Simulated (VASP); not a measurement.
# Band-edge properties of GaN, part 4 of 8

Aim: the gap of GaN, the masses at its band edges and their response to strain. The start is a computed cell from the Materials Project.

VASP 6.6.1, plane waves and PAW; the level of theory is named at each step.

So far, least gap on mesh and path (eV): step 3 (bands on a dense mesh, LDA) 0.212; step 5 (bands with spin-orbit coupling, LDA, spin-orbit coupling) 0.211.

## 7. Dielectric tensor, Born charges and zone-centre modes

This step: LDA; plane waves and PAW (Ga_d, N) (VASP 6.6.1).

Perturbation theory gives the screening, the Born charges and the zone-centre modes; it wants a tight threshold.

INCAR reads:

```
SYSTEM = GaN
PREC = Accurate
ENCUT = 520
EDIFF = 1E-08
NELM = 100
ISMEAR = 0
SIGMA = 0.02
LREAL = .FALSE.
ALGO = Normal
GGA = CA
NBANDS = 15
LORBIT = 11
LWAVE = .FALSE.
LCHARG = .FALSE.
KPAR = 4
IBRION = 8
LEPSILON = .TRUE.
```

POSCAR reads:

```
GaN
1.0
    0.0000000000      2.1352350000      2.1352350000
    2.1352350000      0.0000000000      2.1352350000
    2.1352350000      2.1352350000      0.0000000000
Ga N
1 1
Direct
    0.0000000000      0.0000000000      0.0000000000
    0.5000000000      0.5000000000      0.5000000000
```

KPOINTS reads:

```
Automatic mesh
0
Gamma
16 16 16
0 0 0
```

PAW data sets: Ga_d and N (LDA family, release 64).

The run is started by

```console
$ mpirun -np 4 vasp_std
```

Log:

```text
[... set-up lines as in an earlier step ...]
 entering main loop
       N       E                     dE             d eps       ncg     rms          rms(c)
DAV:   1     0.750654517841E+02    0.75065E+02   -0.94042E+03  4946   0.224E+03
DAV:   2    -0.100393149169E+02   -0.85105E+02   -0.79192E+02  5050   0.332E+02
DAV:   3    -0.147675613180E+02   -0.47282E+01   -0.47082E+01  4798   0.670E+01
DAV:   4    -0.148099559691E+02   -0.42395E-01   -0.42389E-01  5494   0.660E+00
DAV:   5    -0.148104649484E+02   -0.50898E-03   -0.50897E-03  5104   0.684E-01    0.704E+00
DAV:   6    -0.130978065772E+02    0.17127E+01   -0.47069E+00  6132   0.420E+01    0.241E+00
DAV:   7    -0.130647310372E+02    0.33076E-01   -0.18283E-01  5057   0.531E+00    0.147E+00
DAV:   8    -0.130404012937E+02    0.24330E-01   -0.49509E-02  4936   0.225E+00    0.524E-01
DAV:   9    -0.130387627797E+02    0.16385E-02   -0.60250E-03  5405   0.144E+00    0.136E-01
DAV:  10    -0.130387138425E+02    0.48937E-04   -0.54402E-04  5129   0.235E-01    0.587E-02
DAV:  11    -0.130387075616E+02    0.62809E-05   -0.23794E-05  5295   0.521E-02    0.508E-03
DAV:  12    -0.130387077303E+02   -0.16868E-06   -0.14163E-06  5283   0.172E-02    0.407E-03
DAV:  13    -0.130387076208E+02    0.10946E-06   -0.23683E-07  5068   0.373E-03    0.878E-04
DAV:  14    -0.130387076211E+02   -0.22510E-09   -0.65888E-09  3212   0.709E-04
   1 F= -.13038708E+02 E0= -.13038708E+02  d E =-.865078E-17
 Linear response reoptimize wavefunctions to high precision
DAV:   1    -0.130387076219E+02   -0.81945E-09   -0.98714E-10  3597   0.435E-04
DAV:   2    -0.130387076219E+02   -0.86402E-11   -0.11989E-10  2637   0.106E-04
 Linear response G [H, r] |phi>, progress :
  Direction:   1
       N       E                     dE             d eps       ncg     rms
RMM:   1    -0.411483782705E+02   -0.41148E+02    0.36364E+01  5101   0.234E+02
RMM:   2    -0.492502134011E+02   -0.81018E+01   -0.62898E+01  8231   0.498E+01
RMM:   3    -0.486221569903E+02    0.62806E+00   -0.26119E+00  8679   0.128E+01
RMM:   4    -0.486087449953E+02    0.13412E-01   -0.26420E-01  9275   0.270E+00
RMM:   5    -0.485957739348E+02    0.12971E-01   -0.11915E-02  9511   0.579E-01
RMM:   6    -0.485954581608E+02    0.31577E-03   -0.26819E-03  9573   0.166E-01
RMM:   7    -0.485953137288E+02    0.14443E-03   -0.75331E-04  9605   0.538E-02
RMM:   8    -0.485952504418E+02    0.63287E-04   -0.52303E-05  9625   0.198E-02
RMM:   9    -0.485952426565E+02    0.77852E-05    0.38294E-05  9272   0.783E-03
RMM:  10    -0.485952486926E+02   -0.60361E-05   -0.19997E-05  8625   0.386E-03
RMM:  11    -0.485952465551E+02    0.21375E-05    0.18976E-06  7581   0.238E-03
RMM:  12    -0.485952471780E+02   -0.62290E-06   -0.56296E-06  6613   0.172E-03
RMM:  13    -0.485952470766E+02    0.10143E-06    0.19284E-05  5672   0.148E-03
RMM:  14    -0.485952470771E+02   -0.44579E-09    0.20610E-05  4976   0.139E-03
RMM:  15    -0.485952468457E+02    0.23139E-06    0.70592E-05  4504   0.136E-03
RMM:  16    -0.485952469708E+02   -0.12510E-06    0.14928E-04  4201   0.135E-03
 Linear response G [H, r] |phi>, progress :
  Direction:   2
       N       E                     dE             d eps       ncg     rms
RMM:   1    -0.354134473242E+02   -0.35413E+02    0.19783E+02  5118   0.213E+02
RMM:   2    -0.480950950261E+02   -0.12682E+02   -0.43363E+01  8093   0.504E+01
RMM:   3    -0.487128132355E+02   -0.61772E+00   -0.22288E+00  8735   0.136E+01
RMM:   4    -0.487417231258E+02   -0.28910E-01   -0.11740E-01  9304   0.280E+00
RMM:   5    -0.487430255674E+02   -0.13024E-02   -0.76468E-03  9579   0.651E-01
RMM:   6    -0.487430669710E+02   -0.41404E-04   -0.47740E-04  9624   0.171E-01
RMM:   7    -0.487430739494E+02   -0.69783E-05   -0.64883E-05  9642   0.506E-02
RMM:   8    -0.487430741244E+02   -0.17507E-06   -0.15088E-05  9610   0.173E-02
RMM:   9    -0.487430742105E+02   -0.86095E-07   -0.96578E-06  9340   0.621E-03
RMM:  10    -0.487430740237E+02    0.18680E-06   -0.69888E-06  8718   0.302E-03
RMM:  11    -0.487430740256E+02   -0.19299E-08   -0.69124E-06  7626   0.185E-03
RMM:  12    -0.487430741364E+02   -0.11075E-06   -0.75932E-06  6740   0.154E-03
RMM:  13    -0.487430742243E+02   -0.87919E-07   -0.25704E-06  5736   0.141E-03
RMM:  14    -0.487430739220E+02    0.30231E-06   -0.17461E-06  4853   0.143E-03
RMM:  15    -0.487430742839E+02   -0.36189E-06    0.38005E-05  4314   0.140E-03
 Linear response G [H, r] |phi>, progress :
  Direction:   3
       N       E                     dE             d eps       ncg     rms
RMM:   1    -0.426991032585E+02   -0.42699E+02   -0.20694E+00  5007   0.236E+02
RMM:   2    -0.403117837017E+02    0.23873E+01   -0.52823E+01  8110   0.515E+01
RMM:   3    -0.406785377924E+02   -0.36675E+00   -0.24722E+00  8685   0.135E+01
RMM:   4    -0.407315767535E+02   -0.53039E-01   -0.25622E-01  9185   0.327E+00
RMM:   5    -0.407287265460E+02    0.28502E-02   -0.10677E-02  9309   0.679E-01
RMM:   6    -0.407287601530E+02   -0.33607E-04   -0.75654E-04  9361   0.191E-01
RMM:   7    -0.407287744923E+02   -0.14339E-04   -0.16368E-04  9380   0.646E-02
RMM:   8    -0.407287743768E+02    0.11549E-06   -0.25171E-05  9278   0.213E-02
RMM:   9    -0.407287741124E+02    0.26440E-06   -0.21655E-06  8846   0.778E-03
RMM:  10    -0.407287744208E+02   -0.30844E-06   -0.24359E-06  8157   0.336E-03
RMM:  11    -0.407287744007E+02    0.20135E-07    0.79599E-06  7126   0.167E-03
RMM:  12    -0.407287744109E+02   -0.10184E-07    0.49127E-06  6142   0.116E-03
RMM:  13    -0.407287744256E+02   -0.14727E-07    0.49825E-06  5193   0.102E-03
RMM:  14    -0.407287742220E+02    0.20361E-06    0.10888E-05  4511   0.965E-04
RMM:  15    -0.407287744678E+02   -0.24580E-06   -0.87081E-05  4097   0.949E-04
RMM:  16    -0.407287744784E+02   -0.10623E-07   -0.16196E-04  3857   0.928E-04
RMM:  17    -0.407287744913E+02   -0.12907E-07   -0.14710E-04  3656   0.933E-04
 Linear response to external field (no local field effect), progress :
  Direction:   1
       N       E                     dE             d eps       ncg     rms          rms(c)
RMM:   1    -0.895143225459E-01   -0.89514E-01    0.20510E+00  4911   0.806E+00
RMM:   2    -0.509506807513E+00   -0.41999E+00   -0.29880E-02  8676   0.142E+00
RMM:   3    -0.511357047507E+00   -0.18502E-02   -0.50468E-03  8828   0.349E-01
RMM:   4    -0.511392709125E+00   -0.35662E-04   -0.14627E-04  8991   0.792E-02
RMM:   5    -0.511396029248E+00   -0.33201E-05   -0.11699E-05  8963   0.205E-02
RMM:   6    -0.511396191761E+00   -0.16251E-06   -0.53771E-07  8955   0.578E-03
RMM:   7    -0.511396223336E+00   -0.31575E-07   -0.10735E-07  8414   0.178E-03
RMM:   8    -0.511396220703E+00    0.26338E-08   -0.23213E-09  7114   0.580E-04
[...]
dielectric tensor                  component  2 :     4.961    10.536    -0.359
 Linear response to external field (no local field effect), progress :
  Direction:   3
       N       E                     dE             d eps       ncg     rms          rms(c)
RMM:   1    -0.107388693797E+00   -0.10739E+00    0.42498E-01  5162   0.520E+00
RMM:   2    -0.245317638006E+00   -0.13793E+00   -0.23229E-02  8742   0.106E+00
RMM:   3    -0.246031408279E+00   -0.71377E-03   -0.18819E-03  8806   0.229E-01
RMM:   4    -0.246048714766E+00   -0.17306E-04   -0.69818E-05  8949   0.541E-02
RMM:   5    -0.246049949355E+00   -0.12346E-05   -0.60850E-06  8891   0.146E-02
RMM:   6    -0.246050041437E+00   -0.92082E-07   -0.48695E-07  8736   0.440E-03
RMM:   7    -0.246050055738E+00   -0.14300E-07   -0.54803E-08  7850   0.133E-03
RMM:   8    -0.246050055976E+00   -0.23886E-09   -0.49565E-09  6296   0.442E-04
 change of polarisation eV/A/(eV/A) component  3 :     0.082    -0.039     0.492
 dielectric tensor                  component  3 :     0.762    -0.359     5.574
 Linear response to external field, progress :
  Direction:   1
       N       E                     dE             d eps       ncg     rms          rms(c)
RMM:   1    -0.100422475259E+00   -0.10042E+00    0.14705E+00 12026   0.705E+00
RMM:   2    -0.422007113487E+00   -0.32158E+00   -0.28578E-02 20964   0.131E+00    0.906E-01
RMM:   3    -0.414915142062E+00    0.70920E-02   -0.59036E-03 20506   0.591E-01    0.515E-01
RMM:   4    -0.423138516365E+00   -0.82234E-02   -0.46267E-03 20009   0.570E-01    0.389E-02
RMM:   5    -0.423679416669E+00   -0.54090E-03   -0.23838E-04 21214   0.149E-01    0.137E-02
RMM:   6    -0.424023277962E+00   -0.34386E-03   -0.13757E-05 21673   0.361E-02    0.635E-03
RMM:   7    -0.424062727989E+00   -0.39450E-04   -0.84317E-07 21526   0.866E-03    0.935E-04
RMM:   8    -0.424077325475E+00   -0.14597E-04   -0.69780E-08 21558   0.252E-03    0.288E-04
RMM:   9    -0.424076695378E+00    0.63010E-06   -0.13673E-08 21279   0.903E-04    0.872E-05
RMM:  10    -0.424077190095E+00   -0.49472E-06   -0.13656E-09 19691   0.302E-04    0.152E-05
RMM:  11    -0.424077298850E+00   -0.10876E-06   -0.75616E-10 10992   0.110E-04    0.250E-06
 change of polarisation eV/A/(eV/A) component  1 :     0.814     0.299     0.118
 dielectric tensor                  component  1 :     8.565     2.781     1.094
 Linear response to external field, progress :
  Direction:   2
       N       E                     dE             d eps       ncg     rms          rms(c)
RMM:   1    -0.100250656845E+00   -0.10025E+00    0.14722E+00 12025   0.706E+00
RMM:   2    -0.421971894026E+00   -0.32172E+00   -0.28846E-02 20971   0.131E+00    0.906E-01
RMM:   3    -0.414908968820E+00    0.70629E-02   -0.59551E-03 20513   0.592E-01    0.515E-01
RMM:   4    -0.423136001172E+00   -0.82270E-02   -0.46276E-03 20024   0.570E-01    0.389E-02
RMM:   5    -0.423677188235E+00   -0.54119E-03   -0.23696E-04 21211   0.149E-01    0.138E-02
RMM:   6    -0.424022784993E+00   -0.34560E-03   -0.13776E-05 21665   0.361E-02    0.635E-03
RMM:   7    -0.424062693710E+00   -0.39909E-04   -0.71903E-07 21529   0.865E-03    0.945E-04
RMM:   8    -0.424077276935E+00   -0.14583E-04   -0.74175E-08 21583   0.253E-03    0.290E-04
RMM:   9    -0.424076576299E+00    0.70064E-06   -0.67114E-09 21318   0.899E-04    0.875E-05
RMM:  10    -0.424077191346E+00   -0.61505E-06   -0.39147E-10 19725   0.301E-04    0.155E-05
RMM:  11    -0.424077306264E+00   -0.11492E-06    0.66395E-10 10944   0.110E-04    0.262E-06
 change of polarisation eV/A/(eV/A) component  2 :     0.280     0.814     0.067
 dielectric tensor                  component  2 :     2.606     8.565     0.619
 Linear response to external field, progress :
  Direction:   3
       N       E                     dE             d eps       ncg     rms          rms(c)
RMM:   1    -0.100233799571E+00   -0.10023E+00    0.14724E+00 12024   0.706E+00
RMM:   2    -0.421990389335E+00   -0.32176E+00   -0.28767E-02 20970   0.131E+00    0.906E-01
RMM:   3    -0.414913156018E+00    0.70772E-02   -0.59180E-03 20513   0.591E-01    0.515E-01
RMM:   4    -0.423137057327E+00   -0.82239E-02   -0.46237E-03 20015   0.570E-01    0.389E-02
RMM:   5    -0.423679124797E+00   -0.54207E-03   -0.23722E-04 21221   0.149E-01    0.137E-02
RMM:   6    -0.424023129972E+00   -0.34401E-03   -0.13774E-05 21658   0.362E-02    0.635E-03
RMM:   7    -0.424062268175E+00   -0.39138E-04   -0.73321E-07 21530   0.868E-03    0.934E-04
RMM:   8    -0.424077400893E+00   -0.15133E-04   -0.76087E-08 21570   0.254E-03    0.287E-04
RMM:   9    -0.424076671503E+00    0.72939E-06   -0.73956E-09 21294   0.908E-04    0.874E-05
RMM:  10    -0.424077247211E+00   -0.57571E-06   -0.12432E-09 19756   0.304E-04    0.153E-05
RMM:  11    -0.424077311585E+00   -0.64373E-07    0.34188E-10 11060   0.111E-04    0.276E-06
 change of polarisation eV/A/(eV/A) component  3 :     0.094     0.247     0.814
 dielectric tensor                  component  3 :     0.875     2.300     8.565
 Linear response DOF=           2
 Linear response progress:
  Degree of freedom:   1/  2
       N       E                     dE             d eps       ncg     rms          rms(c)
RMM:   1    -0.158860207139E+00   -0.15886E+00    0.31177E-01 13262   0.904E+00
RMM:   2    -0.159148597781E+00   -0.28839E-03   -0.23584E-02 19905   0.136E+00    0.526E-02
RMM:   3    -0.159181029479E+00   -0.32432E-04   -0.12436E-03 19941   0.306E-01    0.307E-02
RMM:   4    -0.158890180655E+00    0.29085E-03   -0.13084E-04 21300   0.975E-02    0.670E-03
RMM:   5    -0.158800930120E+00    0.89251E-04   -0.13518E-05 21473   0.298E-02    0.114E-03
RMM:   6    -0.158791248512E+00    0.96816E-05   -0.17237E-06 21658   0.997E-03    0.457E-04
RMM:   7    -0.158791019745E+00    0.22877E-06   -0.38679E-07 22245   0.350E-03    0.200E-04
RMM:   8    -0.158790304971E+00    0.71477E-06   -0.70285E-08 21948   0.135E-03    0.545E-05
RMM:   9    -0.158790431518E+00   -0.12655E-06   -0.22341E-08 21467   0.554E-04    0.163E-05
RMM:  10    -0.158790506748E+00   -0.75230E-07   -0.93267E-09 22074   0.253E-04    0.752E-06
RMM:  11    -0.158790472764E+00    0.33984E-07   -0.80615E-09 22099   0.133E-04    0.280E-06
RMM:  12    -0.158790462615E+00    0.10149E-07   -0.59298E-09 21570   0.849E-05    0.553E-07
RMM:  13    -0.158790459889E+00    0.27262E-08   -0.44727E-09 17458   0.625E-05    0.302E-07
 first order change of Fermi-energy   0.11021E-01
 force on displaced ion       1 direction 1 :  -1.280   0.000   0.000
 Born effective charge ion    1 direction 1 :   3.614   0.000   0.000
 Linear response progress:
  Degree of freedom:   2/  2
       N       E                     dE             d eps       ncg     rms          rms(c)
RMM:   1    -0.226264673454E+00   -0.22626E+00    0.12962E-01 23147   0.312E+00
RMM:   2    -0.224444080759E+00    0.18206E-02   -0.43485E-03 18239   0.734E-01    0.134E-01
RMM:   3    -0.225460030419E+00   -0.10159E-02   -0.10070E-03 19485   0.254E-01    0.675E-02
RMM:   4    -0.226657227759E+00   -0.11972E-02   -0.28901E-04 19497   0.119E-01    0.175E-02
RMM:   5    -0.226751642130E+00   -0.94414E-04   -0.10122E-05 20328   0.282E-02    0.669E-03
RMM:   6    -0.226697776832E+00    0.53865E-04   -0.60685E-07 19798   0.717E-03    0.119E-03
RMM:   7    -0.226692506435E+00    0.52704E-05   -0.50674E-08 20450   0.197E-03    0.203E-04
RMM:   8    -0.226693247722E+00   -0.74129E-06   -0.65028E-09 19466   0.503E-04    0.931E-05
RMM:   9    -0.226692430118E+00    0.81760E-06   -0.48119E-09 20027   0.190E-04    0.175E-05
RMM:  10    -0.226692233128E+00    0.19699E-06   -0.42296E-09 20753   0.833E-05    0.255E-06
RMM:  11    -0.226692245786E+00   -0.12658E-07   -0.43285E-09 19874   0.518E-05    0.596E-07
RMM:  12    -0.226692235267E+00    0.10520E-07   -0.43294E-09 16790   0.426E-05    0.339E-07
RMM:  13    -0.226692241914E+00   -0.66472E-08   -0.43310E-09 13335   0.396E-05    0.526E-08
 first order change of Fermi-energy  -0.19758E-01
 force on displaced ion       2 direction 1 :  -1.259   0.000   0.000
 Born effective charge ion    2 direction 1 :  -3.614   0.000   0.000
 Born effective charges drift removed
 Linear response finished
```

It took 99 s on 4 MPI ranks of Intel Xeon Platinum 8488C (Sapphire Rapids), shared host; peak memory 1.6 GiB.

Parts of OUTCAR (step 7):

```text
   k-points           NKPTS =    145   k-points in BZ     NKDIM =    145   number of bands    NBANDS=     15

   NELECT =      18.0000    total number of electrons

  Total       -1.5273618     -1.5273618     -1.5273618      0.0000000      0.0000000     -0.0000000
  in kB     -125.6855860   -125.6855860   -125.6855860      0.0000000      0.0000000     -0.0000000
  external PRESSURE =    -125.6855860 kB  Pullay stress =       0.0000000 kB

 MACROSCOPIC STATIC DIELECTRIC TENSOR (including local field effects in DFT)
 ------------------------------------------------------
           8.564735    -0.000000     0.000000
          -0.000000     8.564735     0.000000
          -0.000000    -0.000000     8.564735
 ------------------------------------------------------

 PIEZOELECTRIC TENSOR (including local field effects)  for field in x, y, z        (C/m^2)
          XX          YY          ZZ          XY          YZ          ZX
  --------------------------------------------------------------------------------
  x     0.00000     0.00000     0.00000     0.00000     0.00000     0.00000
  y     0.00000     0.00000     0.00000     0.00000     0.00000     0.00000
  z     0.00000     0.00000     0.00000     0.00000     0.00000     0.00000

 BORN EFFECTIVE CHARGES (including local field effects) (in |e|, cummulative output)
 ---------------------------------------------------------------------------------
 ion    1
    1     3.61416     0.00000    -0.00000
    2     0.00000     3.61416    -0.00000
    3    -0.00000    -0.00000     3.61416
 ion    2
    1    -3.61416    -0.00000     0.00000
    2    -0.00000    -3.61416     0.00000
    3     0.00000     0.00000    -3.61416

 Eigenvectors and eigenvalues of the dynamical matrix
 ----------------------------------------------------

   1 f  =    5.144079 THz    32.321200 2PiTHz  171.587997 cm-1    21.274191 meV
             X         Y         Z           dx          dy          dz
      0.000000  0.000000  0.000000    -0.388817   -0.135733   -0.000000
      2.135235  2.135235  2.135235     0.860345    0.300339   -0.000000

   2 f  =    5.144079 THz    32.321200 2PiTHz  171.587997 cm-1    21.274191 meV
             X         Y         Z           dx          dy          dz
      0.000000  0.000000  0.000000     0.000000    0.000000   -0.411828
      2.135235  2.135235  2.135235     0.000000    0.000000    0.911262

   3 f  =    5.144079 THz    32.321200 2PiTHz  171.587997 cm-1    21.274191 meV
             X         Y         Z           dx          dy          dz
      0.000000  0.000000  0.000000    -0.135733    0.388817    0.000000
      2.135235  2.135235  2.135235     0.300339   -0.860345    0.000000

   4 f/i=    0.016317 THz     0.102525 2PiTHz    0.544290 cm-1     0.067483 meV
             X         Y         Z           dx          dy          dz
      0.000000  0.000000  0.000000     0.023165   -0.048900    0.909654
      2.135235  2.135235  2.135235     0.010469   -0.022099    0.411101

   5 f/i=    0.016317 THz     0.102525 2PiTHz    0.544290 cm-1     0.067483 meV
             X         Y         Z           dx          dy          dz
      0.000000  0.000000  0.000000     0.903565    0.116995   -0.016720
      2.135235  2.135235  2.135235     0.408350    0.052874   -0.007556

   6 f/i=    0.016317 THz     0.102525 2PiTHz    0.544290 cm-1     0.067483 meV
             X         Y         Z           dx          dy          dz
      0.000000  0.000000  0.000000    -0.115891    0.902396    0.051461
      2.135235  2.135235  2.135235    -0.052375    0.407821    0.023257

 MACROSCOPIC STATIC DIELECTRIC TENSOR IONIC CONTRIBUTION
 ------------------------------------------------------
          95.621254    -0.000000     0.000000
          -0.000000    95.621254    -0.000000
           0.000000    -0.000000    95.621254
 ------------------------------------------------------

 ELASTIC MODULI CONTR FROM IONIC RELAXATION (kBar)
 Direction    XX          YY          ZZ          XY          YZ          ZX
 --------------------------------------------------------------------------------
 XX           0.0000      0.0000      0.0000      0.0000      0.0000      0.0000
 YY           0.0000      0.0000      0.0000      0.0000      0.0000      0.0000
 ZZ           0.0000      0.0000      0.0000      0.0000      0.0000      0.0000
 XY           0.0000      0.0000      0.0000      0.0000      0.0000      0.0000
 YZ           0.0000      0.0000      0.0000      0.0000      0.0000      0.0000
 ZX           0.0000      0.0000      0.0000      0.0000      0.0000      0.0000
 --------------------------------------------------------------------------------

 PIEZOELECTRIC TENSOR IONIC CONTR  for field in x, y, z        (C/m^2)
          XX          YY          ZZ          XY          YZ          ZX
  --------------------------------------------------------------------------------
  x     0.00000     0.00000     0.00000     0.00000     0.00000     0.00000
  y     0.00000     0.00000     0.00000     0.00000     0.00000     0.00000
  z     0.00000     0.00000     0.00000     0.00000     0.00000     0.00000

[... 8 parts as in an earlier step ...]

[... 3 further parts left out ...]
```

Energies printed during the response cycles are not total energies of the cell. The dielectric response converges more slowly with the mesh than energies do, so tensor and charges may still move on a finer one.

Numbers from this step:

| Quantity | Value |
| --- | --- |
| bands | 15 |
| irreducible k-points | 145 |
| pressure of the cell | -12.57 GPa |
| largest force of the cell | 0 eV/Å |
| Fermi energy | 7.410 eV |
| valence top at k | -0.1875, 0.1875, 0 |
| gap on the k-mesh | 0.2205 eV |

Electronic dielectric tensor with local fields:

```
8.56 0.00 0.00
0.00 8.56 0.00
0.00 0.00 8.56
```

Ionic part of the static dielectric tensor:

```
95.62  0.00  0.00
 0.00 95.62  0.00
 0.00  0.00 95.62
```

Born effective charge (e), principal values of the symmetric part by kind of site:

| atom | atoms with these values | low | middle | high | mean |
| --- | --- | --- | --- | --- | --- |
| Ga1 | 1 | 3.61 | 3.61 | 3.61 | 3.61 |
| N2 | 1 | -3.61 | -3.61 | -3.61 | -3.61 |

In full for Ga1:

```
3.61 0.00 0.00
0.00 3.61 0.00
0.00 0.00 3.61
```

Infrared lines, with heights relative to the strongest:

| position (cm⁻¹) | lines merged | squared mode dipole, relative |
| --- | --- | --- |
| 172 | 3 | 100 |

(Continued in part 5 of 8.)

[Lines on the potential files, build, host, timing and source positions are cut from VASP's logs without a mark.]

[Logs are printed without paths, hosts, clocks, repeated set-up lines and the standing remarks that a program may print on its own settings, such as how far it seeks lower states.]

[Hosts, paths, dates, database ids (printed as entryN), source tags and the programs' standing remarks are cut or masked in the printed files.]

[In band tables of VASP the shares of atoms and orbitals are scaled to a sum of 1 inside the atoms' spheres.]
